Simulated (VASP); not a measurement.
# ZrTiSe4 (P2/m) in VASP: a series of runs

Runs on ZrTiSe4. Level: PBEsol. Tasks: single point, relaxation of cell and atoms.

Everything below comes from runs of VASP 6.6.1. Logs are shortened: lines on timing, memory, paths and dates and some standing lists are left out, and cuts for length are marked.

**1. The cell of the first run**

The structure is monoclinic, space group P2/m (No. 10). The conventional cell has a = 6.045 Å, b = 3.599 Å, c = 6.208 Å, α = 90.00°, β = 90.15°, γ = 90.00°. Within 3.6 Å of Zr (site symmetry 2/m) lie 6 Se at 2.65 to 2.66 Å and 4 Ti at 3.59 Å and 2 Zr at 3.60 Å. Within 3.4 Å of Ti (site symmetry 2/m) lie 6 Se at 2.56 Å. Se (site symmetry m) has 1 Ti at 2.56 Å and 2 Zr at 2.66 Å and 12 Se at 3.46 to 3.91 Å within 4.0 Å. Within 3.8 Å of Se (site symmetry m) lie 2 Ti at 2.56 Å and 1 Zr at 2.65 Å and 12 Se at 3.46 to 3.78 Å.

**2. Single point, PBEsol**

File INCAR:

```
SYSTEM = ZrTiSe4
ALGO     = Normal         ! electronic algorithm
EDIFF    = 1E-7           ! SCF threshold, eV
ENCUT    = 520            ! plane-wave cutoff, eV
GGA      = PS             ! functional
ISIF     = 2              ! what is computed and relaxed
ISMEAR   = 0              ! smearing method
LASPH    = .TRUE.         ! aspherical terms in the spheres
LCHARG   = .TRUE.         ! write CHGCAR
LELF     = .TRUE.         ! ELF
LREAL    = .FALSE.        ! projectors in reciprocal space
LVHAR    = .TRUE.       
LWAVE    = .FALSE.        ! write WAVECAR
NBANDS   = 33             ! bands
NELM     = 60             ! most SCF steps
PREC     = Accurate       ! precision mode
SIGMA    = 0.1            ! smearing width, eV
```

File KPOINTS:

```
k-points
0
G
  4 6 4
  0 0 0
```

File POSCAR:

```
ZrTiSe4
1.0
    6.0451704225      0.0000000000      0.0081311404
    0.0000000000      3.5991439636      0.0000000000
    0.0082644378      0.0000000000      6.2077981753
Zr Ti Se
1 1 4
Direct
    0.0000000000      0.5000000000      0.5000000000
    0.0000000000      0.0000000000      0.0000000000
    0.2655454310      0.0000000000      0.3197558915
    0.7344545690      0.0000000000      0.6802441085
    0.2564748460      0.5000000000      0.8447359203
    0.7435251540      0.5000000000      0.1552640797
```

Potentials or basis: VASP PAW PBE potentials, release 64 (Zr_sv, Ti_sv, Se).

Started as:

```bash
$ cat potpaw_PBE.64/Zr_sv/POTCAR potpaw_PBE.64/Ti_sv/POTCAR potpaw_PBE.64/Se/POTCAR > POTCAR
$ mpirun -np 1 vasp_std > vasp.out
```

OUTCAR:

```text
SYSTEM = ZrTiSe4
   EDIFF = 1E-7
   ENCUT = 520
   GGA = PS
   ISIF = 2
   ISMEAR = 0
   LASPH = .TRUE.
   LREAL = .FALSE.
   NELM = 60
   PREC = Accurate

 ion  position               nearest neighbor table
   1  0.000  0.500  0.500-   5 2.65   6 2.65   3 2.66   4 2.66   3 2.66   4 2.66
   2  0.000  0.000  0.000-   3 2.56   4 2.56   5 2.56   6 2.56   5 2.56   6 2.56
   3  0.266  0.000  0.320-   2 2.56   1 2.66   1 2.66
   4  0.734  0.000  0.680-   2 2.56   1 2.66   1 2.66
   5  0.256  0.500  0.845-   2 2.56   2 2.56   1 2.65
   6  0.744  0.500  0.155-   2 2.56   2 2.56   1 2.65

  LATTYP: Found a simple monoclinic cell.
 ALAT       =     6.0451758909
 B/A-ratio  =     0.5953745645
 C/A-ratio  =     1.0269020767
 COS(beta)  =    -0.0026763585

  Lattice vectors:

 A1 = (   6.0451704225,   0.0000000000,   0.0081311404)
 A2 = (   0.0000000000,  -3.5991439636,   0.0000000000)
 A3 = (  -0.0082644378,   0.0000000000,  -6.2077981753)

Analysis of symmetry for initial positions (statically):
=====================================================================
 Subroutine PRICEL returns:
 Original cell was already a primitive cell.

 Routine SETGRP: Setting up the symmetry group for a
 simple monoclinic supercell.

 Subroutine GETGRP returns: Found  4 space group operations
 (whereof  4 operations were pure point group operations)
 out of a pool of  4 trial point group operations.

The static configuration has the point symmetry C_2h.

Analysis of symmetry for dynamics (positions and initial velocities):
=====================================================================
 Subroutine PRICEL returns:
 Original cell was already a primitive cell.

 Routine SETGRP: Setting up the symmetry group for a
 simple monoclinic supercell.

 Subroutine GETGRP returns: Found  4 space group operations
 (whereof  4 operations were pure point group operations)
 out of a pool of  4 trial point group operations.

The dynamic configuration has the point symmetry C_2h.

 Subroutine INISYM returns: Found  4 space group operations
 (whereof  4 operations are pure point group operations),
 and found     1 'primitive' translations

----------------------------------------------------------------------------------------

                                     Primitive cell

  volume of cell :     135.0655

  direct lattice vectors                    reciprocal lattice vectors
     6.045170423  0.000000000  0.008131140     0.165421604  0.000000000 -0.000220226
     0.000000000  3.599143964  0.000000000     0.000000000  0.277843846  0.000000000
     0.008264438  0.000000000  6.207798175    -0.000216674  0.000000000  0.161088000

  length of vectors
     6.045175891  3.599143964  6.207803677     0.165421751  0.277843846  0.161088145

  position of ions in fractional coordinates (direct lattice)
     0.000000000  0.500000000  0.500000000
     0.000000000  0.000000000  0.000000000
     0.265545431  0.000000000  0.319755892
     0.734454569  0.000000000  0.680244108
     0.256474846  0.500000000  0.844735920
     0.743525154  0.500000000  0.155264080

  ion indices of the primitive-cell ions
   primitive index   ion index
                 1           1
                 2           2
                 3           3
                 4           4
                 5           5
                 6           6

----------------------------------------------------------------------------------------

 KPOINTS: k-points

Automatic generation of k-mesh.
 Grid dimensions read from file:
 generate k-points for:    4    6    4

 Generating k-lattice:

  Cartesian coordinates                     Fractional coordinates (reciprocal lattice)
     0.041355401  0.000000000 -0.000055056     0.250000000  0.000000000  0.000000000
     0.000000000  0.046307308  0.000000000     0.000000000  0.166666667  0.000000000
    -0.000054168  0.000000000  0.040272000     0.000000000  0.000000000  0.250000000

  Length of vectors
     0.041355438  0.046307308  0.040272036

  Shift w.r.t. Gamma in fractional coordinates (k-lattice)
     0.000000000  0.000000000  0.000000000

 Subroutine IBZKPT returns following result:
 ===========================================

 Found     40 irreducible k-points:

 Following reciprocal coordinates:
            Coordinates               Weight
  0.000000  0.000000  0.000000      1.000000
  0.250000  0.000000  0.000000      2.000000
  0.500000  0.000000  0.000000      1.000000
  0.000000  0.166667  0.000000      2.000000
  0.250000  0.166667  0.000000      4.000000
  0.500000  0.166667  0.000000      2.000000
[... 16 lines left out ...]
  0.500000  0.333333  0.250000      4.000000
 -0.250000  0.333333  0.250000      4.000000
 [... further k-points ...]
   k-points           NKPTS =     40   k-points in BZ     NKDIM =     40   number of bands    NBANDS=     33
   number of dos      NEDOS =    301   number of ions     NIONS =      6
   total plane-waves  NPLWV =  64512
[... 34 lines left out ...]
     AMIX     =   0.40;   BMIX     =  1.00
     AMIX_MAG =   1.60;   BMIX_MAG =  1.00
  volume/ion in A,a.u.               =      22.51       151.91
  Fermi-wavevector in a.u.,A,eV,Ry     =   1.159597  2.191320 18.295278  1.344665
  Thomas-Fermi vector in A             =   2.296188
   LORBIT       =      0    0 simple, 1 ext, 2 COOP (PROOUT), +10 PAW based schemes
   GGA     = PS    functional components
   LHFCALC =     F    Hartree Fock is set to
   AEXX    =    0.0000 exact exchange contribution
   IVDW    =     0    specifies the selected vdW correction
   LEPSILON=     F    determine dielectric tensor
   LRPA    =     F    only Hartree local field effects (RPA)
 non-spin polarized calculation
 Gauss-broadening in eV      SIGMA  =   0.10
  energy-cutoff  :      520.00
  volume of cell :      135.07
 maximum number of plane-waves:      3664
 NGX is ok and might be reduce to    48
   NGX = 23   NGY = 13   NGZ = 23

 number of electron      48.0000009 magnetization

 Free energy of the ion-electron system (eV)
  ---------------------------------------------------
  ext. energy  EPLUGINS =         0.00000000
  ---------------------------------------------------
  free energy    TOTEN  =       -40.15705957 eV

  energy without entropy =      -40.14848859  energy(sigma->0) =      -40.15277408

 E-fermi :   4.9909     XC(G=0): -10.1618

 val. band max:        4.9681977580   @ k =  -0.2500   0.0000   0.2500
 cond. band min:       4.9908993647   @ k =   0.2500   0.0000   0.0000
 fundamental gap:      0.0227016067
 Fermi energy:         4.9908944105

 k-point     1 :       0.0000    0.0000    0.0000
  band No.  band energies     occupation
      1     -52.4310      2.00000
      2     -44.1574      2.00000
      3     -28.7837      2.00000
      4     -28.7744      2.00000
      5     -28.7562      2.00000
      6     -22.3030      2.00000
[... 25 lines left out ...]
     32       8.6081      0.00000
     33       9.6222      0.00000

 k-point     2 :       0.2500    0.0000    0.0000
  band No.  band energies     occupation
      1     -52.4310      2.00000
      2     -44.1574      2.00000
      3     -28.7837      2.00000
      4     -28.7744      2.00000
      5     -28.7562      2.00000
      6     -22.3029      2.00000
[... 25 lines left out ...]
     32       8.5947      0.00000
     33       9.5454      0.00000

 k-point     3 :       0.5000    0.0000    0.0000
  band No.  band energies     occupation
      1     -52.4310      2.00000
      2     -44.1574      2.00000
      3     -28.7837      2.00000
      4     -28.7744      2.00000
      5     -28.7563      2.00000
      6     -22.3029      2.00000
[... 25 lines left out ...]
     32       8.6553      0.00000
     33       9.7020      0.00000

 k-point     4 :       0.0000    0.1667    0.0000
  band No.  band energies     occupation
      1     -52.4302      2.00000
      2     -44.1543      2.00000
      3     -28.7877      2.00000
      4     -28.7817      2.00000
      5     -28.7544      2.00000
      6     -22.2953      2.00000
[... 673 lines left out ...]
     32       8.2715      0.00000
     33       9.7569      0.00000

 k-point    23 :       0.5000    0.3333    0.2500
  band No.  band energies     occupation
      1     -52.4287      2.00000
      2     -44.1480      2.00000
      3     -28.8142      2.00000
      4     -28.7781      2.00000
      5     -28.7507      2.00000
      6     -22.3198      2.00000
[... 25 lines left out ...]
     32       8.1881      0.00000
     33       9.1861      0.00000

 k-point    24 :      -0.2500    0.3333    0.2500
  band No.  band energies     occupation
      1     -52.4287      2.00000
      2     -44.1480      2.00000
      3     -28.8142      2.00000
      4     -28.7781      2.00000
      5     -28.7506      2.00000
      6     -22.3198      2.00000
[... 25 lines left out ...]
     32       8.2303      0.00000
     33       9.0535      0.00000

 [... further k-points ...]
[... 5 lines left out ...]
  --------------------------------------------------------------------------------------
  -------------------------------------------------------------------------------------
  Total        0.1767921      0.1460875      0.2375770      0.0000000      0.0000000      0.0601329
  in kB        2.0971470      1.7329218      2.8181914      0.0000000      0.0000000      0.7133100
  external PRESSURE =       2.2160868 kB  Pullay stress =       0.0000000 kB

 VOLUME and BASIS-vectors are now :
 -----------------------------------------------------------------------------
  energy-cutoff  :      520.00
  volume of cell :      135.07
      direct lattice vectors                 reciprocal lattice vectors
     6.045170423  0.000000000  0.008131140     0.165421604  0.000000000 -0.000220226
     0.000000000  3.599143964  0.000000000     0.000000000  0.277843846  0.000000000
     0.008264438  0.000000000  6.207798175    -0.000216674  0.000000000  0.161088000

 POSITION                                       TOTAL-FORCE (eV/Angst)
 -----------------------------------------------------------------------------------
      0.00413      1.79957      3.10390         0.000000      0.000000     -0.000000
      0.00000      0.00000      0.00000         0.000000      0.000000     -0.000000
      1.60791      0.00000      1.98714         0.032853      0.000000      0.002441
      4.44552      0.00000      4.22879        -0.032853      0.000000     -0.002441
      1.55742      1.79957      5.24604         0.021492     -0.000000      0.029299
      4.49602      1.79957      0.96989        -0.021492      0.000000     -0.029299
 -----------------------------------------------------------------------------------
    total drift:                                0.000000      0.000000     -0.000000

  FREE ENERGIE OF THE ION-ELECTRON SYSTEM (eV)
  ---------------------------------------------------
  free  energy   TOTEN  =       -40.1570595742 eV

  energy  without entropy=      -40.1484885904  energy(sigma->0) =      -40.15277408
```

Run time: 4.2 min. Hardware: 1 thread of AMD EPYC 7R13 (Zen 3), shared host; peak memory 0.32 GiB.

What came out:

| Property | Result |
| --- | --- |
| Free energy | -40.1571 eV |
| Pressure | 0.2 GPa |
| Largest force | 0.036 eV/Å |
| Band gap on the k mesh | zero (bands 24 and 25 overlap by 0.52 eV) |

Forces on the atoms (eV/Å):
```
Zr   0.000  0.000  0.000
Ti   0.000  0.000  0.000
Se   0.033  0.000  0.002
Se  -0.033  0.000 -0.002
Se   0.021  0.000  0.029
Se  -0.021  0.000 -0.029
```

Stress tensor (GPa, compression positive):
```
0.21 0.00 0.07
0.00 0.17 0.00
0.07 0.00 0.28
```

Caveat: the PAW data sets were made with another functional, which shifts forces and pressure a little.

**3. Single point, PBEsol (21.21 Å³/atom)**

This run uses another cell than the first one, of 21.21 Å³/atom.

File INCAR:

```
SYSTEM = ZrTiSe4
  ALGO = Normal
  EDIFF = 1E-6
  ENCUT = 520
  GGA = PS
  ISIF = 2
  ISMEAR = 0
  LASPH = .True.
  LCHARG = .False.
  LREAL = .False.
  LWAVE = .False.
  NBANDS = 33
  NELM = 80
  PREC = Accurate
  SIGMA = 0.1
```

File KPOINTS:

```
k-points
0
Gamma
  6 10 6
  0 0 0
```

File POSCAR:

```
ZrTiSe4
1.0
    5.7985563859      0.0000000000     -0.0055653119
    0.0000000000      3.5544252849      0.0000000000
   -0.0060020713      0.0000000000      6.1743774127
Zr Ti Se
1 1 4
Direct
    0.0000000000      0.5000000000      0.5000000000
    0.0000000000      0.0000000000      0.0000000000
    0.2769399939      0.0000000000      0.3207068136
    0.7230600061      0.0000000000      0.6792931864
    0.2670759922      0.5000000000      0.8458477139
    0.7329240078      0.5000000000      0.1541522861
```

Potentials or basis: VASP PAW PBE potentials, release 64 (Zr_sv, Ti_sv, Se).

Started as:

```bash
$ cat potpaw_PBE.64/Zr_sv/POTCAR potpaw_PBE.64/Ti_sv/POTCAR potpaw_PBE.64/Se/POTCAR > POTCAR
$ mpirun -np 1 vasp_std > vasp.out
```

It took 10 min on 1 thread of AMD EPYC 7R13 (Zen 3), shared host; peak memory 0.56 GiB.

It converged, with:

```
Free energy            : -40.1049 eV
Pressure               : 2.6 GPa
Largest force          : 0.025 eV/Å
Band gap on the k mesh : zero (bands 24 and 25 overlap by 0.66 eV)
```

Forces in eV/Å, atoms in the order of the input:
```
Zr   0.000  0.000  0.000
Ti   0.000  0.000  0.000
Se   0.021  0.000  0.001
Se  -0.021  0.000 -0.001
Se   0.025  0.000  0.007
Se  -0.025  0.000 -0.007
```

Stress tensor (GPa, compression positive):
```
2.68 0.00 0.02
0.00 2.57 0.00
0.02 0.00 2.52
```

Levels at points of the mesh, in eV from the Fermi level:
| k point | band 22 | band 23 | band 24 | band 25 | band 26 | band 27 |
| --- | --- | --- | --- | --- | --- | --- |
| (0.00, 0.00, 0.00) | 0.07 | 0.39 | 0.39 | 0.44 | 0.69 | 0.70 |
| (0.50, 0.00, 0.00) | -0.85 | -0.23 | -0.01 | 0.00 | 0.65 | 0.70 |
| (0.00, 0.50, 0.00) | -2.31 | -2.01 | -1.44 | 0.93 | 1.47 | 1.68 |
| (0.50, 0.50, 0.00) | -2.01 | -1.99 | -1.88 | 0.83 | 0.99 | 1.49 |
| (0.00, 0.00, 0.50) | -1.03 | -0.92 | -0.84 | 0.26 | 0.60 | 1.29 |
| (0.50, 0.00, 0.50) | -1.22 | -1.00 | -0.93 | 0.38 | 0.57 | 1.46 |
| (0.00, 0.50, 0.50) | -2.32 | -1.57 | -1.45 | -0.06 | 0.26 | 1.44 |
| (0.50, 0.50, 0.50) | -1.01 | -0.76 | -0.65 | -0.27 | -0.15 | 1.43 |

Caveat: the PAW data sets were made with another functional, which shifts forces and pressure a little.

**4. Relaxation of cell and atoms, PBEsol**

This run uses another cell than the first one, of 23.13 Å³/atom.

File INCAR:

```
SYSTEM = ZrTiSe4
  ALGO = Normal
  EDIFF = 1E-6
  EDIFFG = -0.05
  ENCUT = 600
  GGA = PS
  IBRION = 2
  ISIF = 3
  ISMEAR = 0
  LASPH = .TRUE.
  LCHARG = .FALSE.
  LREAL = .FALSE.
  LWAVE = .FALSE.
  NELM = 60
  NSW = 100
  PREC = Accurate
  SIGMA = 0.1
```

File KPOINTS:

```
k-points
0
G
  4 6 4
  0 0 0
```

File POSCAR:

```
ZrTiSe4
1.0
    6.1000000000      0.0000000000      0.0000000000
    0.0000000000      3.6690000000      0.0000000000
    0.0000000000      0.0000000000      6.2000000000
Zr Ti Se
1 1 4
Direct
    0.0000000000      0.5000000000      0.5000000000
    0.0000000000      0.0000000000      0.0000000000
    0.2500000000      0.0000000000      0.3300000000
    0.7500000000      0.0000000000      0.6700000000
    0.2500000000      0.5000000000      0.8300000000
    0.7500000000      0.5000000000      0.1700000000
```

Started as:

```bash
$ cat potpaw_PBE.64/Zr_sv/POTCAR potpaw_PBE.64/Ti_sv/POTCAR potpaw_PBE.64/Se/POTCAR > POTCAR
$ mpirun -np 1 vasp_std > vasp.out
```

It took 18 min on 1 thread of AMD EPYC 7R13 (Zen 3), shared host; peak memory 0.37 GiB.

It converged, with:

- Free energy: -40.1518 eV
- Relaxed volume: 23.09 Å³/atom
- Relaxed cell: a = 6.201 Å, b = 3.603 Å, c = 6.201 Å, α = 90.00°, β = 89.47°, γ = 90.00°
- Space group after relaxing (to 0.1 Å): P2/m (No. 10)
- Energy gained by relaxing: 36.8 meV/atom
- Ionic steps: 7
- Pressure after relaxing: -0.1 GPa
- Largest force after relaxing: 0.041 eV/Å
- Band gap on the k mesh: zero (bands 24 and 25 overlap by 0.51 eV)

Forces on the atoms (eV/Å):
```
Zr   0.000  0.000  0.000
Ti   0.000  0.000  0.000
Se   0.033  0.000  0.024
Se  -0.033  0.000 -0.024
Se   0.016  0.000 -0.015
Se  -0.016  0.000  0.015
```

Stress tensor (GPa, compression positive):
```
-0.34  0.00 -0.05
 0.00 -0.08  0.00
-0.05  0.00  0.16
```

The path:
| step | energy change (eV) | largest force (eV/Å) | pressure (GPa) | volume (Å³) |
| --- | --- | --- | --- | --- |
| 1 | 0.0000 | 1.2118 | 2.16 | 138.76 |
| 2 | -0.1143 | 0.5429 | -3.30 | 145.06 |
| 3 | -0.1362 | 0.4929 | -1.88 | 143.17 |
| 4 | -0.2086 | 0.2810 | -0.32 | 139.58 |
| 5 | -0.2140 | 0.2192 | 0.31 | 138.32 |
| 6 | -0.2199 | 0.0760 | -0.19 | 138.61 |
| 7 | -0.2205 | 0.0409 | -0.09 | 138.54 |

Final structure:
```
CELL_PARAMETERS angstrom
6.20086 0.00000 0.02816
0.00000 3.60295 0.00000
0.02962 0.00000 6.20121
ATOMIC_POSITIONS crystal
Zr 0.00000 0.50000 0.50000
Ti 0.00000 0.00000 0.00000
Se 0.25921 0.00000 0.31812
Se 0.74079 0.00000 0.68188
Se 0.25063 0.50000 0.84410
Se 0.74937 0.50000 0.15590
```

Levels at points of the mesh, in eV from the Fermi level:
| k point | band 22 | band 23 | band 24 | band 25 | band 26 | band 27 |
| --- | --- | --- | --- | --- | --- | --- |
| (0.00, 0.00, 0.00) | -0.12 | 0.08 | 0.29 | 0.32 | 0.62 | 0.67 |
| (0.50, 0.00, 0.00) | -1.04 | -0.16 | 0.08 | 0.16 | 0.60 | 0.70 |
| (0.00, 0.50, 0.00) | -2.28 | -2.05 | -1.52 | 0.89 | 1.35 | 1.51 |
| (0.50, 0.50, 0.00) | -2.20 | -1.98 | -1.73 | 0.85 | 0.99 | 1.36 |
| (0.00, 0.00, 0.50) | -1.02 | -0.81 | -0.79 | 0.26 | 0.59 | 1.22 |
| (0.50, 0.00, 0.50) | -1.21 | -1.01 | -1.00 | 0.34 | 0.57 | 1.36 |
| (0.00, 0.50, 0.50) | -2.35 | -1.31 | -1.17 | -0.02 | 0.24 | 1.31 |
| (0.50, 0.50, 0.50) | -1.32 | -0.91 | -0.81 | -0.23 | -0.11 | 1.31 |

Caveat: the PAW data sets were made with another functional, which shifts forces and pressure a little; this functional lacks dispersion, which binds layers or chains, so the pressure and a relaxed spacing across them are unreliable; the relaxation stopped at a loose force limit of 0.05 eV/Å, so its end isn't a converged minimum.

**5. The runs side by side**

| task | cell | k mesh | cutoff (eV) | gap on the mesh (eV) | pressure (GPa) | largest force (eV/Å) |
| --- | --- | --- | --- | --- | --- | --- |
| single point | a = 6.045, b = 3.599, c = 6.208 Å, angles 90.0, 89.8, 90.0°, 6 atoms, atomic positions A | 4 × 6 × 4 | 520 | none | 0.2 | 0.04 |
| single point | a = 5.799, b = 3.554, c = 6.174 Å, angles 90.0, 90.1, 90.0°, 6 atoms, atomic positions B | 6 × 10 × 6 | 520 | none | 2.6 | 0.03 |
| relaxation of cell and atoms | relaxed from a = 6.100, b = 3.669, c = 6.200 Å, 6 atoms, atomic positions C | 4 × 6 × 4 | 600 | none | -0.1 | 0.04 |

Alike in all rows: level PBEsol; potentials or basis VASP PAW PBE potentials, release 64 (Zr_sv, Ti_sv, Se); no spin polarisation; smearing gaussian 0.1 eV.

Caveats: the PAW data sets were made with another functional, which shifts forces and pressure a little; this functional lacks dispersion, which binds layers or chains, so the pressure and a relaxed spacing across them are unreliable (at least some runs); the relaxation stopped at a loose force limit of 0.05 eV/Å, so its end isn't a converged minimum (at least some runs).

Absolute energies hang on the potentials; compare differences alone.

The gap in the log of VASP goes by the Fermi energy; the results here count the filled bands.